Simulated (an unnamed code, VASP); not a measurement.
# HfS2 in two plane-wave programs

One calculation is typed for both programs; each brings its own data sets. How far apart do they land? Of the first pair: The structure shown is the start of the unnamed-code relaxation below; VASP solves that cell, so the two are compared at the walk's first step.

Program: the unnamed code. Level of theory: plane waves, with VASP 6.6.1 beside it; PBE, spin-orbit coupling. Results are calculated unless marked as measured.

## 1. The starting structure

Symmetry: P-3m1, No. 164, trigonal system. The conventional cell has a = 3.631 Å, b = 3.631 Å, c = 6.825 Å, α = 90.00°, β = 90.00°, γ = 120.00°. Nearest to Hf lie 6 S at 2.54 Å. Nearest to S lie 3 Hf at 2.54 Å. Farther neighbours and most contacts between anions are not listed.

## 2. The unnamed code: relaxation, PBE, spin-orbit coupling

The unnamed code runs on its fully relativistic PAW (standard-fr) files.

The two programs are compared at the cell with which this relaxation starts, whose forces are those of its first step.

input.yaml

```yaml
crystal:
  lattice:
    - [3.6312325003, 0.0, 0.0]
    - [-1.8156162501, 3.1447395923, 0.0]
    - [0.0, 0.0, 6.8250705124]
  atoms:
    - { symbol: Hf, position: [0.0, 0.0, 0.0] }
    - { symbol: S, position: [0.6666666667, 0.3333333333, 0.7891355633] }
    - { symbol: S, position: [0.3333333333, 0.6666666667, 0.2108644367] }
kpoints:
  mp_grid: { grid: [9, 9, 4] }
hamiltonian:
  xc: pbe
  pseudopotentials: { kind: paw_fr }
scf:
  occupations: { method: fixed }
output:
  forces: true
  stress: true
  eigenvalues: true
magnetization:
  noncollinear: true
  spin_orbit: true
relax:
  adjacent_minimum: "off"
  f_tol: 0.001
  max_steps: 60
  cell: { stress_tol: 0.01, fix: [volume] }
```

Started as:

```console
$ dft run input.yaml --threads 4 --pin off --max-ram 14336MiB --backend cpu --events-out ev --progress --plain --runs-dir out
```

Numbers of over 12 decimals in the logs are rounded to 6 here.

Output:

```text
Engine: dft, aarch64-unknown-linux-gnu
Pseudopotentials: kind: paw_fr
Pseudopotential: Hf, paw_fr, valence charge 26, recommended cutoff 420 eV (normal), Hf.paw#standard-fr
Pseudopotential: S, paw_fr, valence charge 6, recommended cutoff 420 eV (normal), S.paw#standard-fr
Functional definition: PBE
  parameter kappa = 0.804
  parameter beta = 0.066725
  exchange = pbe_x(kappa = kappa, mu = beta*pi^2/3)
  correlation = pbe_c(beta = beta)
non-collinear run that drives no moment, with spin-orbit: no starting moment large enough to seed its density (crystal.atoms[].spin), no starting occupations that ask for one, no magnetisation constraint and no magnetic field, so the semilocal B_xc is pinned to zero
Crystal: 3 atoms, lattice volume = 77.937 Å³
Basis set: ecut = 420 eV, 1499 PW (Γ), exchange–correlation on 50×50×96 points (8 copies of the dense FFT grid, shifted against one another)
Bands: 46, of which v1, the nominal top of the filled ones, is band 38 counted from 1 (37 counted from 0)
Symmetry: 12 space group operations + 12 with time reversal
Magnetic group: BNS 164.86 (UNI 1316), of the structure as read, at distance tolerance 4.3e-5 Å
k-points: 43 of 324
Projection manifold: j_resolved (fully-relativistic pseudo-atomic orbitals)
Non-local potential: Hf, projectors of the file, l = 0: 3, l = 1: 4, l = 2: 4, l = 3: 6
Non-local potential: S, projectors of the file, l = 0: 2, l = 1: 4, l = 2: 4
PAW form: soft (Blöchl's): semilocal exchange-correlation on the pseudo side does not see the compensation charge
PAW one-centre angular grid: Hf, 590 points (default); XC on 64 Gauss nodes
PAW one-centre angular grid: S, 110 points (default); XC on 64 Gauss nodes
Initial density: superposition of atomic densities (chi_scale 0.1, normalization cell, long waves kept (reshape's long-wave potential 0.18 eV rms))
Initial wavefunctions: pseudopotential atomic-orbital guess
Functional: x = pbe(κ = 0.804, μ = 0.219515), c = pbe(β = 0.066725)
SCF iter   1: F=—  HF=-17550.473776 eV  |F-HF|=—  |Δ(HF+E_count)|=         —  Δρ=5.51e-2  dr2=7.75e0  dr2_m=0.00e0 (ungated)  ethr=3.10e-3  |M|=0.00e0 ∫|m|=0.00e0 μB  |m|>n=0.0e0 m-floor=0.0e0 τ_xc=0.0e0  β_m=0.30  ⟨swp⟩=5.0  Hψ=3839  notcnv=0  defer=156
preconditioner: auto → Resta (q_TF=auto, 2.420 Å⁻¹)  ε∞=4.6  [insulator: Δε(μ)=0.751 eV  Ē_g=12.117 eV  n_scr=22 (ndim 8)  ℏωp=23.0 eV  f_vac=0.184  ε∞_Penn≈4.6]
spin=Noncollinear: Resta preconditioning applied to the charge; magnetization (m_x, m_y, m_z) channels mix plain (no charge-response kernel on spin).
SCF iter   2: F=—  HF=-17549.314188 eV  |F-HF|=—  |Δ(HF+E_count)|=    1.16e0  Δρ=3.06e-2  dr2=2.02e0  dr2_m=0.00e0 (ungated)  ethr=3.10e-3  |M|=0.00e0 ∫|m|=0.00e0 μB  |m|>n=0.0e0 m-floor=0.0e0 τ_xc=0.0e0  β_m=0.43  ⟨swp⟩=3.3  Hψ=1770  notcnv=0  defer=168
SCF iter   3: F=—  HF=-17548.878036 eV  |F-HF|=—  |Δ(HF+E_count)|=   4.36e-1  Δρ=1.24e-2  dr2=2.12e-1  dr2_m=0.00e0 (ungated)  ethr=3.10e-3  |M|=0.00e0 ∫|m|=0.00e0 μB  |m|>n=0.0e0 m-floor=0.0e0 τ_xc=0.0e0  β_m=0.51  ⟨swp⟩=2.3  Hψ=1310  notcnv=0  defer=168
SCF iter   4: F=—  HF=-17548.841415 eV  |F-HF|=—  |Δ(HF+E_count)|=   3.66e-2  Δρ=5.33e-3  dr2=2.81e-2  dr2_m=0.00e0 (ungated)  ethr=5.58e-4  |M|=0.00e0 ∫|m|=0.00e0 μB  |m|>n=0.0e0 m-floor=0.0e0 τ_xc=0.0e0  β_m=0.56  ⟨swp⟩=3.1  Hψ=2022  notcnv=0  defer=172
SCF iter   5: F=—  HF=-17548.841492 eV  |F-HF|=—  |Δ(HF+E_count)|=   7.62e-5  Δρ=1.93e-3  dr2=4.43e-3  dr2_m=0.00e0 (ungated)  ethr=7.39e-5  |M|=0.00e0 ∫|m|=0.00e0 μB  |m|>n=0.0e0 m-floor=0.0e0 τ_xc=0.0e0  β_m=0.71  ⟨swp⟩=2.0  Hψ=1671  notcnv=0  defer=172
SCF iter   6: F=—  HF=-17548.843598 eV  |F-HF|=—  |Δ(HF+E_count)|=   2.11e-3  Δρ=6.49e-4  dr2=5.83e-4  dr2_m=0.00e0 (ungated)  ethr=1.17e-5  |M|=0.00e0 ∫|m|=0.00e0 μB  |m|>n=0.0e0 m-floor=0.0e0 τ_xc=0.0e0  β_m=0.86  ⟨swp⟩=2.0  Hψ=1563  notcnv=0  defer=172
SCF iter   7: F=—  HF=-17548.844212 eV  |F-HF|=—  |Δ(HF+E_count)|=   6.13e-4  Δρ=1.70e-4  dr2=4.75e-5  dr2_m=0.00e0 (ungated)  ethr=1.54e-6  |M|=0.00e0 ∫|m|=0.00e0 μB  |m|>n=0.0e0 m-floor=0.0e0 τ_xc=0.0e0  β_m=0.93  ⟨swp⟩=2.0  Hψ=1823  notcnv=0  defer=172
SCF iter   8: F=—  HF=-17548.844288 eV  |F-HF|=—  |Δ(HF+E_count)|=   7.66e-5  Δρ=4.01e-5  dr2=1.66e-6  dr2_m=0.00e0 (ungated)  ethr=1.25e-7  |M|=0.00e0 ∫|m|=0.00e0 μB  |m|>n=0.0e0 m-floor=0.0e0 τ_xc=0.0e0  β_m=0.96  ⟨swp⟩=2.1  Hψ=1638  notcnv=0  defer=152
SCF iter   9: F=—  HF=-17548.844292 eV  |F-HF|=—  |Δ(HF+E_count)|=   3.42e-6  Δρ=1.06e-5  dr2=1.12e-7  dr2_m=0.00e0 (ungated)  ethr=4.36e-9  |M|=0.00e0 ∫|m|=0.00e0 μB  |m|>n=0.0e0 m-floor=0.0e0 τ_xc=0.0e0  β_m=0.98  ⟨swp⟩=2.1  Hψ=1762  notcnv=0  defer=156
SCF iter  10: F=-17548.844292 eV  HF=-17548.844292 eV  |F-HF|=1.99e-8  |Δ(HF+E_count)|=   3.04e-7  Δρ=2.88e-6  dr2=7.91e-9  dr2_m=0.00e0 (ungated)  ethr=2.63e-10  |M|=0.00e0 ∫|m|=0.00e0 μB  |m|>n=0.0e0 m-floor=0.0e0 τ_xc=0.0e0  ⟨swp⟩=12.8  Hψ=4934  notcnv=0
[...]
SCF iter   5: F=-17548.848739 eV  HF=-17548.848739 eV  |F-HF|=1.13e-10  |Δ(HF+E_count)|=   2.40e-9  Δρ=1.14e-6  dr2=1.79e-9  dr2_m=0.00e0 (ungated)  ethr=6.54e-12  |M|=0.00e0 ∫|m|=0.00e0 μB  |m|>n=0.0e0 m-floor=0.0e0 τ_xc=0.0e0  ⟨swp⟩=7.6  Hψ=4597  notcnv=0
[...]
SCF iter   1: F=—  HF=-17548.848741 eV  |F-HF|=—  |Δ(HF+E_count)|=         —  Δρ=5.01e-6  dr2=5.51e-9  dr2_m=0.00e0 (ungated)  ethr=1.45e-7  |M|=0.00e0 ∫|m|=0.00e0 μB  |m|>n=0.0e0 m-floor=0.0e0 τ_xc=0.0e0  β_m=0.30  ⟨swp⟩=3.6  Hψ=6705  notcnv=0  defer=172
eigensolver tolerance schedule: the retry pair's looser diagonalisation over-reported the residual by 9986.65 of it (diagonalisation noise at 0.88 of the residual, at the tolerance the schedule requests for it); recorded, not acted on — ethr = c·dr2/N_el stays at c = 1.0e-1
preconditioner: auto → Resta (q_TF=auto, 2.420 Å⁻¹)  ε∞=4.9  [insulator: Δε(μ)=1.197 eV  Ē_g=11.625 eV  n_scr=22 (ndim 8)  ℏωp=23.0 eV  f_vac=0.206  ε∞_Penn≈4.9]
spin=Noncollinear: Resta preconditioning applied to the charge; magnetization (m_x, m_y, m_z) channels mix plain (no charge-response kernel on spin).
SCF iter   2: F=—  HF=-17548.848742 eV  |F-HF|=—  |Δ(HF+E_count)|=   5.75e-7  Δρ=3.51e-6  dr2=1.56e-9  dr2_m=0.00e0 (ungated)  ethr=1.45e-11  |M|=0.00e0 ∫|m|=0.00e0 μB  |m|>n=0.0e0 m-floor=0.0e0 τ_xc=0.0e0  β_m=0.47  ⟨swp⟩=3.2  Hψ=2405  notcnv=0  defer=166
SCF iter   3: F=—  HF=-17548.848742 eV  |F-HF|=—  |Δ(HF+E_count)|=   5.94e-8  Δρ=1.74e-6  dr2=7.62e-10  dr2_m=0.00e0 (ungated)  ethr=4.12e-12  |M|=0.00e0 ∫|m|=0.00e0 μB  |m|>n=0.0e0 m-floor=0.0e0 τ_xc=0.0e0  β_m=0.56  ⟨swp⟩=2.0  Hψ=1586  notcnv=0  defer=166
SCF iter   4: F=—  HF=-17548.848742 eV  |F-HF|=—  |Δ(HF+E_count)|=   1.61e-8  Δρ=3.63e-7  dr2=2.56e-10  dr2_m=0.00e0 (ungated)  ethr=2.01e-12  |M|=0.00e0 ∫|m|=0.00e0 μB  |m|>n=0.0e0 m-floor=0.0e0 τ_xc=0.0e0  β_m=0.71  ⟨swp⟩=2.0  Hψ=1612  notcnv=0  defer=166
SCF iter   5: F=—  HF=-17548.848742 eV  |F-HF|=—  |Δ(HF+E_count)|=  6.55e-11  Δρ=1.82e-7  dr2=6.24e-11  dr2_m=0.00e0 (ungated)  ethr=1.00e-12  |M|=0.00e0 ∫|m|=0.00e0 μB  |m|>n=0.0e0 m-floor=0.0e0 τ_xc=0.0e0  β_m=0.84  ⟨swp⟩=1.7  Hψ=991  notcnv=0  defer=166
SCF iter   6: F=—  HF=-17548.848742 eV  |F-HF|=—  |Δ(HF+E_count)|=  3.27e-11  Δρ=8.10e-8  dr2=7.81e-12  dr2_m=0.00e0 (ungated)  ethr=1.00e-12  |M|=0.00e0 ∫|m|=0.00e0 μB  |m|>n=0.0e0 m-floor=0.0e0 τ_xc=0.0e0  β_m=0.92  ⟨swp⟩=2.6  Hψ=1564  notcnv=0  defer=166
SCF iter   7: F=—  HF=-17548.848742 eV  |F-HF|=—  |Δ(HF+E_count)|=    0.00e0  Δρ=3.18e-8  dr2=1.47e-12  dr2_m=0.00e0 (ungated)  ethr=1.00e-12  |M|=0.00e0 ∫|m|=0.00e0 μB  |m|>n=0.0e0 m-floor=0.0e0 τ_xc=0.0e0  β_m=0.96  ⟨swp⟩=1.0  Hψ=940  notcnv=0  defer=166
SCF iter   8: F=-17548.848742 eV  HF=-17548.848742 eV  |F-HF|=3.64e-12  |Δ(HF+E_count)|=  7.28e-12  Δρ=1.27e-8  dr2=2.25e-13  dr2_m=0.00e0 (ungated)  ethr=1.00e-12  |M|=0.00e0 ∫|m|=0.00e0 μB  |m|>n=0.0e0 m-floor=0.0e0 τ_xc=0.0e0  ⟨swp⟩=12.2  Hψ=4746  notcnv=0
SCF 5 converged in 8 iterations: F = -17548.848742 eV  dr2 = 2.25e-13
relax step   5: F+E_penalty+E_count = -17548.84874214 eV  Δ(F+E_penalty+E_count) = -3.467e-6 eV  max|allowed force component| = 6.420e-5 eV/Å  Δτ_max = 0.0000 Å  P = +0.040 GPa  Ω = 77.937 Å³  fix = [volume]  reactions: volume +0.040 GPa  stress off target by 3.91e-3 GPa on what of the cell is left free  SCF on the basis re-selected at this cell (its energy is not comparable with the rows above)  (8 SCF iters)
basis re-selected at this cell: Δ(F+E_penalty+E_count) = -3.467e-6 eV, ΔP = -0.000 GPa vs the last step (what re-selecting the basis moved, of the pressure what is left beyond the Pulay correction that the steps carried, after the strain that the cell walked since its last selection, with what the two solves' SCF thresholds leave and, on support functions, any second-order correction that the steps lacked; it is no m [...]
SCF converged after 8 iterations
Magnetization: |M| = 0.0000 μB,  M = (+0.0000, +0.0000, +0.0000) μB
Absolute magnetization: 0.0000 μB (∫|m|)
  site 0: m = (+0.0000, +0.0000, +0.0000) μB, |m| = 0.0000 μB  (R = 1.05 Å)
  site 1: m = (+0.0000, +0.0000, +0.0000) μB, |m| = 0.0000 μB  (R = 1.05 Å)
  site 2: m = (+0.0000, +0.0000, +0.0000) μB, |m| = 0.0000 μB  (R = 1.05 Å)
Free energy (F): -17548.848742 eV
Harris-Foulkes:  -17548.848742 eV  (|F-HF|=3.64e-12)
Internal energy: -17548.848742 eV  (E = F + TS)
E sigma→0 (E₀):  -17548.848742 eV
Fermi energy:    6.841974 eV
--- Per-component energies (eV) ---
  E_band       = -290.962362
  E_kinetic    = 633.356281
  E_local      = -9450.103958  (includes V_loc(G=0)·N_el)
  E_nonlocal   = -1188.415058
  E_hartree    = 4369.089215
  E_xc         = -493.271025
  E_vxc        = -440.025272  (∫ρ·V_xc dr)
  E_paw        = -8145.643441  (= ΣΔE_a)
  E_vpaw       = 1416.047253  (= ΣTr[D̂ρ^β])
  E_aug_tail   = 0.000002  (compensation charges beyond the density's cutoff)
  E_ewald      = -3273.860757
  E_smearing   = -0.000000  (= −TS)
  E_closure    = 0.000000  (closes the sum)
  Σ components = -17548.848742   (vs F -17548.848742, Δ=0.00e0)
--- Forces (eV/Å), atoms counted from 1 ---
  atom   1  Hf     0.00000000     0.00000000     0.00000000
  atom   2  S     -0.00000000    -0.00000000    -0.00006420
  atom   3  S      0.00000000     0.00000000     0.00006420
  max |Σ_I F_I| component: 2.31e-17 eV/Å
--- Stress (GPa, compression-positive) ---
        0.041815       0.000000       0.000000
       -0.000000       0.041815      -0.000000
        0.000000      -0.000000       0.035952
  P = ⅓ Tr σ = 0.0399 GPa (0.399 kbar)
--- Band table (eV; the first three rows and the last of 43) ---
  k-point 0: bands = [... 34 lower, 6.7146, 6.7146, 6.8420, 6.8420, 8.8107, 8.8107, 8.8517, 8.8517, ... 4 higher]
  k-point 1: bands = [... 34 lower, 6.6970, 6.6970, 6.8312, 6.8312, 8.8152, 8.8152, 8.8480, 8.8480, ... 4 higher]
  k-point 2: bands = [... 34 lower, 6.6846, 6.6846, 6.8205, 6.8205, 8.8161, 8.8161, 8.8443, 8.8443, ... 4 higher]
  k-point 42: bands = [... 34 lower, 4.9929, 4.9929, 5.0182, 5.0182, 9.5751, 9.5751, 10.2055, 10.2055, ... 4 higher]
--- Relaxed structure (4 steps of the walk, 4 accepted, 1 SCFs on fresh bases) ---
  F+E_penalty+E_count = -17548.84874214 eV   max|allowed force component| = 6.420e-5 eV/Å   (the final SCF, on the basis selected at the relaxed cell)
  cell:  # Å, volume = 77.9374 Å³
    - [3.648520, -2.9004915653239335e-11, 0]
    - [-1.824260, 3.159711, 0]
    - [0, 0, 6.760546]
  atoms:
    - { symbol: Hf, position: [0, 0, 0] }
    - { symbol: S, position: [0.666667, 0.333333, 0.786004] }
    - { symbol: S, position: [0.333333, 0.666667, 0.213996] }
```

Run time: 36 s. Hardware: 4 threads of Arm Neoverse V1, shared host; peak memory 0.75 GiB.

(Part 1 of 3 ends here.)

[Lines on the potential files, build, host, timing and source positions are cut from VASP's logs without a mark.]

[Logs are printed without paths, hosts, clocks, repeated set-up lines and the standing remarks that a program may print on its own settings, such as how far it seeks lower states.]

[Hosts, paths, dates, database ids (printed as entryN), source tags and the programs' standing remarks are cut or masked in the printed files.]

[VASP runs that did not converge can be left out without a line of their own.]
